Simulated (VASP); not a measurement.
# KCuCl3 (Pm-3m) in VASP: relaxation of cell and atoms with r2SCAN

Aim: the relaxation of cell and atoms of KCuCl3 with r2SCAN.

Program: VASP 6.6.1. These are calculated values, not measurements. Logs are shortened: lines on timing, memory, paths and dates and some standing lists are left out, and cuts for length are marked.

## (1) The cell of the first run

The structure is cubic, space group Pm-3m (No. 221). The conventional cell has a = 4.798 Å, b = 4.798 Å, c = 4.798 Å, α = 90.00°, β = 90.00°, γ = 90.00°. K (site symmetry m-3m) has 12 Cl at 3.39 Å and 8 Cu at 4.16 Å within 4.5 Å. Within 3.2 Å of Cu (site symmetry m-3m) lie 6 Cl at 2.40 Å. Cl (site symmetry 4/mmm) has 2 Cu at 2.40 Å within 3.2 Å.

## (2) Relaxation of cell and atoms, r2SCAN

POSCAR

```
KCuCl3
1.0
    4.7980520000      0.0000000000      0.0000000000
    0.0000000000      4.7980520000      0.0000000000
    0.0000000000      0.0000000000      4.7980520000
K Cu Cl
1 1 3
Direct
    0.0000000000      0.0000000000      0.0000000000
    0.5000000000      0.5000000000      0.5000000000
    0.0000000000      0.5000000000      0.5000000000
    0.5000000000      0.0000000000      0.5000000000
    0.5000000000      0.5000000000      0.0000000000
```

INCAR.step1

```
PREC     = Accurate       # precision mode
ENCUT    = 600            # plane-wave cutoff, eV
ISMEAR   = -1             # smearing method
SIGMA    = 0.1            # smearing width, eV
LREAL    = F              # projectors in reciprocal space
LASPH    = T              # aspherical terms in the spheres
NELM     = 80             # most SCF steps
GGA      = PE             # functional
ALGO     = Normal         # electronic algorithm
EDIFF    = 1E-4           # SCF threshold, eV
LWAVE    = T              # write WAVECAR
LCHARG   = F              # write CHGCAR
```

INCAR.step2

```
PREC     = Accurate       # precision mode
ENCUT    = 600            # plane-wave cutoff, eV
EDIFF    = 1E-6           # SCF threshold, eV
ISMEAR   = -1             # smearing method
SIGMA    = 0.1            # smearing width, eV
LREAL    = F              # projectors in reciprocal space
LASPH    = T              # aspherical terms in the spheres
NELM     = 80             # most SCF steps
ALGO     = Normal         # electronic algorithm
ISIF     = 3              # what is computed and relaxed
LWAVE    = F              # write WAVECAR
LCHARG   = F              # write CHGCAR
METAGGA  = R2SCAN         # meta-GGA
LMIXTAU  = T            
IBRION   = 2              # ionic algorithm
NSW      = 80             # ionic steps
EDIFFG   = -0.01          # ionic threshold
ISTART   = 1
```

KPOINTS

```
regular mesh
0
Gamma
  5 5 5
```

Potentials or basis: VASP PAW PBE potentials, release 64 (K_sv, Cu, Cl).

On the command line:

```sh
> cat potpaw_PBE.64/K_sv/POTCAR potpaw_PBE.64/Cu/POTCAR potpaw_PBE.64/Cl/POTCAR > POTCAR
> cp INCAR.step1 INCAR
> mpirun -np 1 vasp_std > vasp.out
> cp INCAR.step2 INCAR
> mpirun -np 1 vasp_std > vasp.out
```

OUTCAR:

```text
PREC = Accurate
   ENCUT = 600
   EDIFF = 1E-6
   ISMEAR = -1
   LREAL = F
   LASPH = T
   NELM = 80
   ISIF = 3
   METAGGA = R2SCAN
   IBRION = 2
   NSW = 80
   EDIFFG = -0.01
   ISTART = 1

 ion  position               nearest neighbor table
   1  0.000  0.000  0.000-
   2  0.500  0.500  0.500-   3 2.40   4 2.40   5 2.40   5 2.40   4 2.40   3 2.40
   3  0.000  0.500  0.500-   2 2.40   2 2.40
   4  0.500  0.000  0.500-   2 2.40   2 2.40
   5  0.500  0.500  0.000-   2 2.40   2 2.40

  LATTYP: Found a simple cubic cell.
 ALAT       =     4.7980520000

  Lattice vectors:

 A1 = (   4.7980520000,   0.0000000000,   0.0000000000)
 A2 = (   0.0000000000,   4.7980520000,   0.0000000000)
 A3 = (   0.0000000000,   0.0000000000,   4.7980520000)

Analysis of symmetry for initial positions (statically):
=====================================================================
 Subroutine PRICEL returns:
 Original cell was already a primitive cell.

 Routine SETGRP: Setting up the symmetry group for a
 simple cubic supercell.

 Subroutine GETGRP returns: Found 48 space group operations
 (whereof 48 operations were pure point group operations)
 out of a pool of 48 trial point group operations.

The static configuration has the point symmetry O_h .

Analysis of symmetry for dynamics (positions and initial velocities):
=====================================================================
 Subroutine PRICEL returns:
 Original cell was already a primitive cell.

 Routine SETGRP: Setting up the symmetry group for a
 simple cubic supercell.

 Subroutine GETGRP returns: Found 48 space group operations
 (whereof 48 operations were pure point group operations)
 out of a pool of 48 trial point group operations.

The dynamic configuration has the point symmetry O_h .

 Subroutine INISYM returns: Found 48 space group operations
 (whereof 48 operations are pure point group operations),
 and found     1 'primitive' translations

----------------------------------------------------------------------------------------

                                     Primitive cell

  volume of cell :     110.4574

  direct lattice vectors                    reciprocal lattice vectors
     4.798052000  0.000000000  0.000000000     0.208417916  0.000000000  0.000000000
     0.000000000  4.798052000  0.000000000     0.000000000  0.208417916  0.000000000
     0.000000000  0.000000000  4.798052000     0.000000000  0.000000000  0.208417916

  length of vectors
     4.798052000  4.798052000  4.798052000     0.208417916  0.208417916  0.208417916

  position of ions in fractional coordinates (direct lattice)
     0.000000000  0.000000000  0.000000000
     0.500000000  0.500000000  0.500000000
     0.000000000  0.500000000  0.500000000
     0.500000000  0.000000000  0.500000000
     0.500000000  0.500000000  0.000000000

  ion indices of the primitive-cell ions
   primitive index   ion index
                 1           1
                 2           2
                 3           3
                 4           4
                 5           5

----------------------------------------------------------------------------------------

 KPOINTS: regular mesh

Automatic generation of k-mesh.
 Grid dimensions read from file:
 generate k-points for:    5    5    5

 Generating k-lattice:

  Cartesian coordinates                     Fractional coordinates (reciprocal lattice)
     0.041683583  0.000000000  0.000000000     0.200000000  0.000000000  0.000000000
     0.000000000  0.041683583  0.000000000     0.000000000  0.200000000  0.000000000
     0.000000000  0.000000000  0.041683583     0.000000000  0.000000000  0.200000000

  Length of vectors
     0.041683583  0.041683583  0.041683583

  Shift w.r.t. Gamma in fractional coordinates (k-lattice)
     0.000000000  0.000000000  0.000000000

 Subroutine IBZKPT returns following result:
 ===========================================

 Found     10 irreducible k-points:

 Following reciprocal coordinates:
            Coordinates               Weight
  0.000000  0.000000  0.000000      1.000000
  0.200000  0.000000  0.000000      6.000000
  0.400000  0.000000  0.000000      6.000000
  0.200000  0.200000  0.000000     12.000000
  0.400000  0.200000  0.000000     24.000000
  0.400000  0.400000  0.000000     12.000000
  0.200000  0.200000  0.200000      8.000000
  0.400000  0.200000  0.200000     24.000000
  0.400000  0.400000  0.200000     24.000000
  0.400000  0.400000  0.400000      8.000000
   k-points           NKPTS =     10   k-points in BZ     NKDIM =     10   number of bands    NBANDS=     24
   number of dos      NEDOS =    301   number of ions     NIONS =      5
   total plane-waves  NPLWV =  64000
   dimension x,y,z NGX =    40 NGY =   40 NGZ =   40
   dimension x,y,z NGXF=    80 NGYF=   80 NGZF=   80
   ions per type =               1   1   3
   NGX,Y,Z   is equivalent  to a cutoff of  13.86, 13.86, 13.86 a.u.
   NGXF,Y,Z  is equivalent  to a cutoff of  27.72, 27.72, 27.72 a.u.
 SYSTEM =  unknown system
   PREC   = accura    normal or accurate (medium, high low for compatibility)
   ISTART =      1    job   : 0-new  1-cont  2-samecut
   ICHARG =      0    charge: 1-file 2-atom 10-const
   ISPIN  =      1    spin polarized calculation?
   LNONCOLLINEAR =      F non collinear calculations
   LSORBIT =      F    spin-orbit coupling
   LASPH  =      T    aspherical Exc in radial PAW
   ENCUT  =  600.0 eV  44.10 Ry    6.64 a.u.   9.58  9.58  9.58*2*pi/ulx,y,z
   NELM   =     80;   NELMIN=  2; NELMDL=  0     # of ELM steps
   EDIFF  = 0.1E-05   stopping-criterion for ELM
   LREAL  =      F    real-space projection
   EDIFFG = -.1E-01   stopping-criterion for IOM
   NSW    =     80    number of steps for IOM
   IBRION =      2    ionic relax: 0-MD 1-quasi-New 2-CG
   NFREE  =      1    steps in history (QN), initial steepest desc. (CG)
   ISIF   =      3    stress and relaxation
   ISYM   =      2    0-nonsym 1-usesym 2-fastsym
   POTIM  = 0.5000    time-step for ionic-motion
   TEBEG  =    0.0;   TEEND  =   0.0 temperature during run
   PSTRESS=    0.0 pullay stress
   NELECT =      41.0000    total number of electrons
   NUPDOWN=      -1.0000    fix difference up-down
   EMIN   =  10.00;   EMAX   =-10.00  energy-range for DOS
   EFERMI =   0.00;   METHOD = LEGACY
   ISMEAR =    -1;   SIGMA  =   0.10  broadening in eV -4-tet -1-fermi 0-gaus
   EFERMI_NEDOS =   21; number of points for ismear=-14 and -15
   IALGO  =     38    algorithm
   IMIX   =      4    mixing-type and parameters
     AMIX     =   0.40;   BMIX     =  1.00
     AMIX_MAG =   1.60;   BMIX_MAG =  1.00
  volume/ion in A,a.u.               =      22.09       149.08
  Fermi-wavevector in a.u.,A,eV,Ry     =   1.176534  2.223327 18.833625  1.384232
  Thomas-Fermi vector in A             =   2.312896
   LORBIT       =      0    0 simple, 1 ext, 2 COOP (PROOUT), +10 PAW based schemes
   METAGGA = R2SCAN    functional components
   LHFCALC =     F    Hartree Fock is set to
   AEXX    =    0.0000 exact exchange contribution
   IVDW    =     0    specifies the selected vdW correction
   LEPSILON=     F    determine dielectric tensor
   LRPA    =     F    only Hartree local field effects (RPA)
 conjugate gradient relaxation of ions
 non-spin polarized calculation
  energy-cutoff  :      600.00
  volume of cell :      110.46
 maximum number of plane-waves:      3743
 NGX is ok and might be reduce to    40
   NGX = 19   NGY = 19   NGZ = 19

 number of electron      40.9999999 magnetization

 Free energy of the ion-electron system (eV)
  ---------------------------------------------------
  ext. energy  EPLUGINS =         0.00000000
  ---------------------------------------------------
  free energy    TOTEN  =       -41.66290833 eV

  energy without entropy =      -41.62110072  energy(sigma->0) =      -41.64200452

 E-fermi :   1.2879     XC(G=0):  -9.5471

 val. band max:        1.2124745102   @ k =   0.4000   0.2000   0.2000
 cond. band min:       1.8605415956   @ k =   0.4000   0.4000   0.4000
 fundamental gap:      0.6480670854
 Fermi energy:         1.2878563420

 k-point     1 :       0.0000    0.0000    0.0000
  band No.  band energies     occupation
      1     -28.3417      2.00000
      2     -14.2969      2.00000
      3     -13.1597      2.00000
      4     -13.1597      2.00000
      5     -11.0677      2.00000
      6     -11.0677      2.00000
[... 16 lines left out ...]
     23       7.0146      0.00000
     24       8.1346      0.00000

 k-point     2 :       0.2000    0.0000    0.0000
  band No.  band energies     occupation
      1     -28.3412      2.00000
      2     -14.2183      2.00000
      3     -13.2548      2.00000
      4     -13.1553      2.00000
      5     -11.0647      2.00000
      6     -11.0647      2.00000
[... 16 lines left out ...]
     23       7.5759      0.00000
     24       8.4688      0.00000

 k-point     3 :       0.4000    0.0000    0.0000
  band No.  band energies     occupation
      1     -28.3404      2.00000
      2     -14.0476      2.00000
      3     -13.4485      2.00000
      4     -13.1481      2.00000
      5     -11.0598      2.00000
      6     -11.0598      2.00000
[... 16 lines left out ...]
     23       8.7321      0.00000
     24       9.0808      0.00000
[... 136 lines left out ...]
 k-point     9 :       0.4000    0.4000    0.2000
  band No.  band energies     occupation
      1     -28.3389      2.00000
      2     -13.6937      2.00000
      3     -13.4631      2.00000
      4     -13.3826      2.00000
      5     -11.0727      2.00000
      6     -11.0561      2.00000
[... 16 lines left out ...]
     23       9.1118      0.00000
     24       9.6491      0.00000

 k-point    10 :       0.4000    0.4000    0.4000
  band No.  band energies     occupation
      1     -28.3383      2.00000
      2     -13.5643      2.00000
      3     -13.4355      2.00000
      4     -13.4355      2.00000
      5     -11.0904      2.00000
      6     -11.0904      2.00000
[... 16 lines left out ...]
     23       8.4234      0.00000
     24       8.9188      0.00000

------------------------ aborting loop because EDIFF is reached ----------------------------------------

  FORCE on cell =-STRESS in cart. coord.  units (eV):
  Direction    XX          YY          ZZ          XY          YZ          ZX
  --------------------------------------------------------------------------------------
  -------------------------------------------------------------------------------------
  Total        0.0225261      0.0225261      0.0225261     -0.0000000     -0.0000000      0.0000000
  in kB        0.3267399      0.3267399      0.3267399     -0.0000000     -0.0000000      0.0000000
  external PRESSURE =       0.3267399 kB  Pullay stress =       0.0000000 kB

 VOLUME and BASIS-vectors are now :
 -----------------------------------------------------------------------------
  energy-cutoff  :      600.00
  volume of cell :      110.46
      direct lattice vectors                 reciprocal lattice vectors
     4.798052000  0.000000000  0.000000000     0.208417916  0.000000000  0.000000000
     0.000000000  4.798052000  0.000000000     0.000000000  0.208417916  0.000000000
     0.000000000  0.000000000  4.798052000     0.000000000  0.000000000  0.208417916

 POSITION                                       TOTAL-FORCE (eV/Angst)
 -----------------------------------------------------------------------------------
      0.00000      0.00000      0.00000         0.000000      0.000000      0.000000
      2.39903      2.39903      2.39903         0.000000      0.000000      0.000000
      0.00000      2.39903      2.39903         0.000000      0.000000      0.000000
      2.39903      0.00000      2.39903         0.000000      0.000000      0.000000
      2.39903      2.39903      0.00000         0.000000      0.000000      0.000000
 -----------------------------------------------------------------------------------
    total drift:                               -0.000000      0.000000     -0.000000

  FREE ENERGIE OF THE ION-ELECTRON SYSTEM (eV)
  ---------------------------------------------------
  free  energy   TOTEN  =       -41.6629083268 eV

  energy  without entropy=      -41.6211007222  energy(sigma->0) =      -41.64200452

 reached required accuracy - stopping structural energy minimisation
```

Run time: 90 s. Hardware: 1 thread of Intel Xeon Platinum 8375C at 2.90GHz (Ice Lake), shared host; peak memory 0.28 GiB.

What came out:

```yaml
Free_energy: -41.6629 eV
Pressure_after_relaxing: 0.0 GPa
Band_gap_on_the_k_mesh: zero (an odd number of electrons rules out a gap without spin polarisation)
```

Final structure:
```xyz
5
Lattice="4.7981 0.0000 0.0000 0.0000 4.7981 0.0000 0.0000 0.0000 4.7981" Properties=species:S:1:pos:R:3 pbc="T T T"
K     0.0000    0.0000    0.0000
Cu    2.3990    2.3990    2.3990
Cl    0.0000    2.3990    2.3990
Cl    2.3990    0.0000    2.3990
Cl    2.3990    2.3990    0.0000
```

Caveat: the relaxation stopped at its first step, so nothing moved; the PAW data sets were made with another functional, which shifts forces and pressure a little; an odd number of electrons without spin polarisation forces a metal; a magnetic or distorted state may lie lower. With open d or f shells a metallic result of r2SCAN can be an artefact of self-interaction; +U or a hybrid may open a gap.
